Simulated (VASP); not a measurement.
# GdZnGe (P-6m2) in VASP: a series of runs

The runs below take GdZnGe through single point, with PBEsol.

All numbers are computed with VASP 6.6.1; they aren't measurements. Logs are shortened: lines on timing, memory, paths and dates and some standing lists are left out, and cuts for length are marked.

**1. The cell of the first run**

Symmetry: P-6m2, No. 187, hexagonal system. The conventional cell has a = 4.103 Å, b = 4.103 Å, c = 3.965 Å, α = 90.00°, β = 90.00°, γ = 120.00°. Within 4.2 Å of Gd (site symmetry -6m2) lie 6 Ge at 3.09 Å and 6 Zn at 3.09 Å and 8 Gd at 3.96 to 4.10 Å. Ge (site symmetry -6m2) has 3 Zn at 2.37 Å and 6 Gd at 3.09 Å within 3.1 Å. Within 3.1 Å of Zn (site symmetry -6m2) lie 3 Ge at 2.37 Å and 6 Gd at 3.09 Å.

**2. Single point, PBEsol, collinear spin, ferromagnetic start (19.26 Å³/atom)**

The input, INCAR:

```
SYSTEM = GdZnGe
ALGO     = Normal         ! electronic algorithm
EDIFF    = 1E-6           ! SCF threshold, eV
ENCUT    = 520            ! plane-wave cutoff, eV
GGA      = PS             ! functional
ISIF     = 2              ! what is computed and relaxed
ISMEAR   = 0              ! smearing method
ISPIN    = 2              ! spin polarisation
LASPH    = .True.         ! aspherical terms in the spheres
LCHARG   = .False.        ! write CHGCAR
LMAXMIX  = 6              ! l up to which the mixer works
LORBIT   = 11             ! projections on sites
LREAL    = .False.        ! projectors in reciprocal space
LWAVE    = .False.        ! write WAVECAR
MAGMOM   = 7.73 0 0       ! initial moments
NBANDS   = 33             ! bands
NELM     = 150            ! most SCF steps
PREC     = Accurate       ! precision mode
SIGMA    = 0.05           ! smearing width, eV
```

The input, KPOINTS:

```
k-points
0
Gamma
  8 8 8
  0 0 0
```

The input, POSCAR:

```
GdZnGe
1.0
    4.1025806768      0.0000000000      0.0000000000
   -2.0512903384      3.5529390871      0.0000000000
    0.0000000000      0.0000000000      3.9645621546
Gd Ge Zn
1 1 1
Direct
    0.6666666667      0.3333333333      0.0000000000
    0.3333333333      0.6666666667      0.5000000000
    0.0000000000      0.0000000000      0.5000000000
```

Potentials or basis: VASP PAW PBE potentials, release 64 (Gd, Ge_d, Zn).

Started as:

```
$ cat potpaw_PBE.64/Gd/POTCAR potpaw_PBE.64/Ge_d/POTCAR potpaw_PBE.64/Zn/POTCAR > POTCAR
$ mpirun -np 1 vasp_std > vasp.out
```

OUTCAR:

```text
SYSTEM = GdZnGe
   EDIFF = 1E-6
   ENCUT = 520
   GGA = PS
   ISIF = 2
   ISMEAR = 0
   ISPIN = 2
   LASPH = .True.
   LORBIT = 11
   LREAL = .False.
   NELM = 150
   PREC = Accurate

 ion  position               nearest neighbor table
   1  0.667  0.333  0.000-   2 3.09   2 3.09   3 3.09   3 3.09   2 3.09   2 3.09   3 3.09   3 3.09
                             3 3.09   3 3.09   2 3.09   2 3.09
   2  0.333  0.667  0.500-   3 2.37   3 2.37   3 2.37   1 3.09   1 3.09   1 3.09   1 3.09   1 3.09
                             1 3.09
   3  0.000  0.000  0.500-   2 2.37   2 2.37   2 2.37   1 3.09   1 3.09   1 3.09   1 3.09   1 3.09
                             1 3.09

  LATTYP: Found a hexagonal cell.
 ALAT       =     4.1025806768
 C/A-ratio  =     0.9663581211

  Lattice vectors:

 A1 = (   4.1025806768,   0.0000000000,   0.0000000000)
 A2 = (  -2.0512903384,   3.5529390871,   0.0000000000)
 A3 = (   0.0000000000,   0.0000000000,   3.9645621546)

Analysis of symmetry for initial positions (statically):
=====================================================================
 Subroutine PRICEL returns:
 Original cell was already a primitive cell.

 Routine SETGRP: Setting up the symmetry group for a
 hexagonal supercell.

 Subroutine GETGRP returns: Found 12 space group operations
 (whereof 12 operations were pure point group operations)
 out of a pool of 24 trial point group operations.

The static configuration has the point symmetry D_3h.

Analysis of symmetry for dynamics (positions and initial velocities):
=====================================================================
 Subroutine PRICEL returns:
 Original cell was already a primitive cell.

 Routine SETGRP: Setting up the symmetry group for a
 hexagonal supercell.

 Subroutine GETGRP returns: Found 12 space group operations
 (whereof 12 operations were pure point group operations)
 out of a pool of 24 trial point group operations.

The dynamic configuration has the point symmetry D_3h.

Analysis of structural, dynamic, and magnetic symmetry:
=====================================================================
 Subroutine PRICEL returns:
 Original cell was already a primitive cell.

 Routine SETGRP: Setting up the symmetry group for a
 hexagonal supercell.

[... 129 lines left out ...]
  Thomas-Fermi vector in A             =   2.607114
   LORBIT       =     11    0 simple, 1 ext, 2 COOP (PROOUT), +10 PAW based schemes
   GGA     = PS    functional components
   LHFCALC =     F    Hartree Fock is set to
   AEXX    =    0.0000 exact exchange contribution
   IVDW    =     0    specifies the selected vdW correction
   LEPSILON=     F    determine dielectric tensor
   LRPA    =     F    only Hartree local field effects (RPA)
 spin polarized calculation
 Gauss-broadening in eV      SIGMA  =   0.05
  energy-cutoff  :      520.00
  volume of cell :       57.79
 maximum number of plane-waves:      1587
 NGX is ok and might be reduce to    32
   NGX = 15   NGY = 15   NGZ = 15

 number of electron      44.0000023 magnetization       7.1563640

 Free energy of the ion-electron system (eV)
  ---------------------------------------------------
  ext. energy  EPLUGINS =         0.00000000
  ---------------------------------------------------
  free energy    TOTEN  =       -20.61018047 eV

  energy without entropy =      -20.60787288  energy(sigma->0) =      -20.60902667

 E-fermi :   4.5561     XC(G=0): -11.5522

 val. band max:        4.5491629487   @ k =   0.0000   0.0000   0.0000
 cond. band min:       4.5580888067   @ k =   0.2500   0.0000   0.0000
 fundamental gap:      0.0089258580
 Fermi energy:         4.5560677960

 spin component 1

 k-point     1 :       0.0000    0.0000    0.0000
  band No.  band energies     occupation
      1     -40.3158      1.00000
      2     -19.4330      1.00000
      3     -19.4330      1.00000
      4     -19.3743      1.00000
      5     -19.3738      1.00000
      6     -19.3738      1.00000
[... 853 lines left out ...]
     32      11.7419      0.00000
     33      13.5506      0.00000

 [... further k-points ...]

 spin component 2

 k-point     1 :       0.0000    0.0000    0.0000
  band No.  band energies     occupation
      1     -37.1806      1.00000
      2     -19.4355      1.00000
      3     -19.4355      1.00000
      4     -19.3822      1.00000
      5     -19.3811      1.00000
      6     -19.3811      1.00000
[... 853 lines left out ...]
     32      12.4322      0.00000
     33      13.8958      0.00000

 [... further k-points ...]

------------------------ aborting loop because EDIFF is reached ----------------------------------------

  FORCE on cell =-STRESS in cart. coord.  units (eV):
  Direction    XX          YY          ZZ          XY          YZ          ZX
  --------------------------------------------------------------------------------------
  -------------------------------------------------------------------------------------
  Total        1.3952924      1.3952924      1.3416807      0.0000000      0.0000000     -0.0000000
  in kB       38.6843834     38.6843834     37.1980028      0.0000000      0.0000000     -0.0000000
  external PRESSURE =      38.1889232 kB  Pullay stress =       0.0000000 kB

 VOLUME and BASIS-vectors are now :
 -----------------------------------------------------------------------------
  energy-cutoff  :      520.00
  volume of cell :       57.79
      direct lattice vectors                 reciprocal lattice vectors
     4.102580677  0.000000000  0.000000000     0.243749015  0.140728560  0.000000000
    -2.051290338  3.552939087  0.000000000     0.000000000  0.281457119  0.000000000
     0.000000000  0.000000000  3.964562155     0.000000000  0.000000000  0.252234663

 POSITION                                       TOTAL-FORCE (eV/Angst)
 -----------------------------------------------------------------------------------
      2.05129      1.18431      0.00000        -0.000000      0.000000      0.000000
     -0.00000      2.36863      1.98228        -0.000000     -0.000000      0.000000
      0.00000      0.00000      1.98228         0.000000      0.000000      0.000000
 -----------------------------------------------------------------------------------
    total drift:                               -0.000001      0.000001     -0.000000

  FREE ENERGIE OF THE ION-ELECTRON SYSTEM (eV)
  ---------------------------------------------------
  free  energy   TOTEN  =       -20.6101804694 eV

  energy  without entropy=      -20.6078728789  energy(sigma->0) =      -20.60902667

 total charge

# of ion       s       p       d       f       tot
--------------------------------------------------
    1        2.023   5.596   0.576   6.986  15.181
    2        1.104   1.391  10.018   0.000  12.514
    3        0.647   0.655   9.705   0.000  11.007
--------------------------------------------------
tot          3.774   7.642  20.300   6.986  38.702

 magnetization (x)

# of ion       s       p       d       f       tot
--------------------------------------------------
    1       -0.005  -0.072   0.113   6.812   6.848
    2       -0.009  -0.029   0.005   0.000  -0.032
    3       -0.008   0.005   0.005   0.000   0.002
--------------------------------------------------
tot         -0.021  -0.096   0.123   6.812   6.817
```

It took 2.8 min on 1 thread of Intel Xeon 6975P-C (Granite Rapids), shared host; peak memory 0.34 GiB.

What came out:

- Free energy: -20.6102 eV
- Pressure: 3.8 GPa
- Net moment: 7.16 μB per cell
- Site moments: Gd +6.85; Ge -0.03; Zn +0.00 μB
- Valence electrons inside the program's atomic spheres: Gd 15.18; Ge 12.51; Zn 11.01

Stress tensor (GPa, compression positive):
```
3.87 0.00 0.00
0.00 3.87 0.00
0.00 0.00 3.72
```

Caveat: the cell stands under pressure; the PAW data sets were made with another functional, which shifts forces and pressure a little; spin-orbit coupling is left out, which moves the levels of the heavy elements; semilocal functionals describe open f shells poorly, which spoils levels, moments and volumes. The state reached can hang on the start; a lower one may exist.

(Continued in part 2 of 2.)
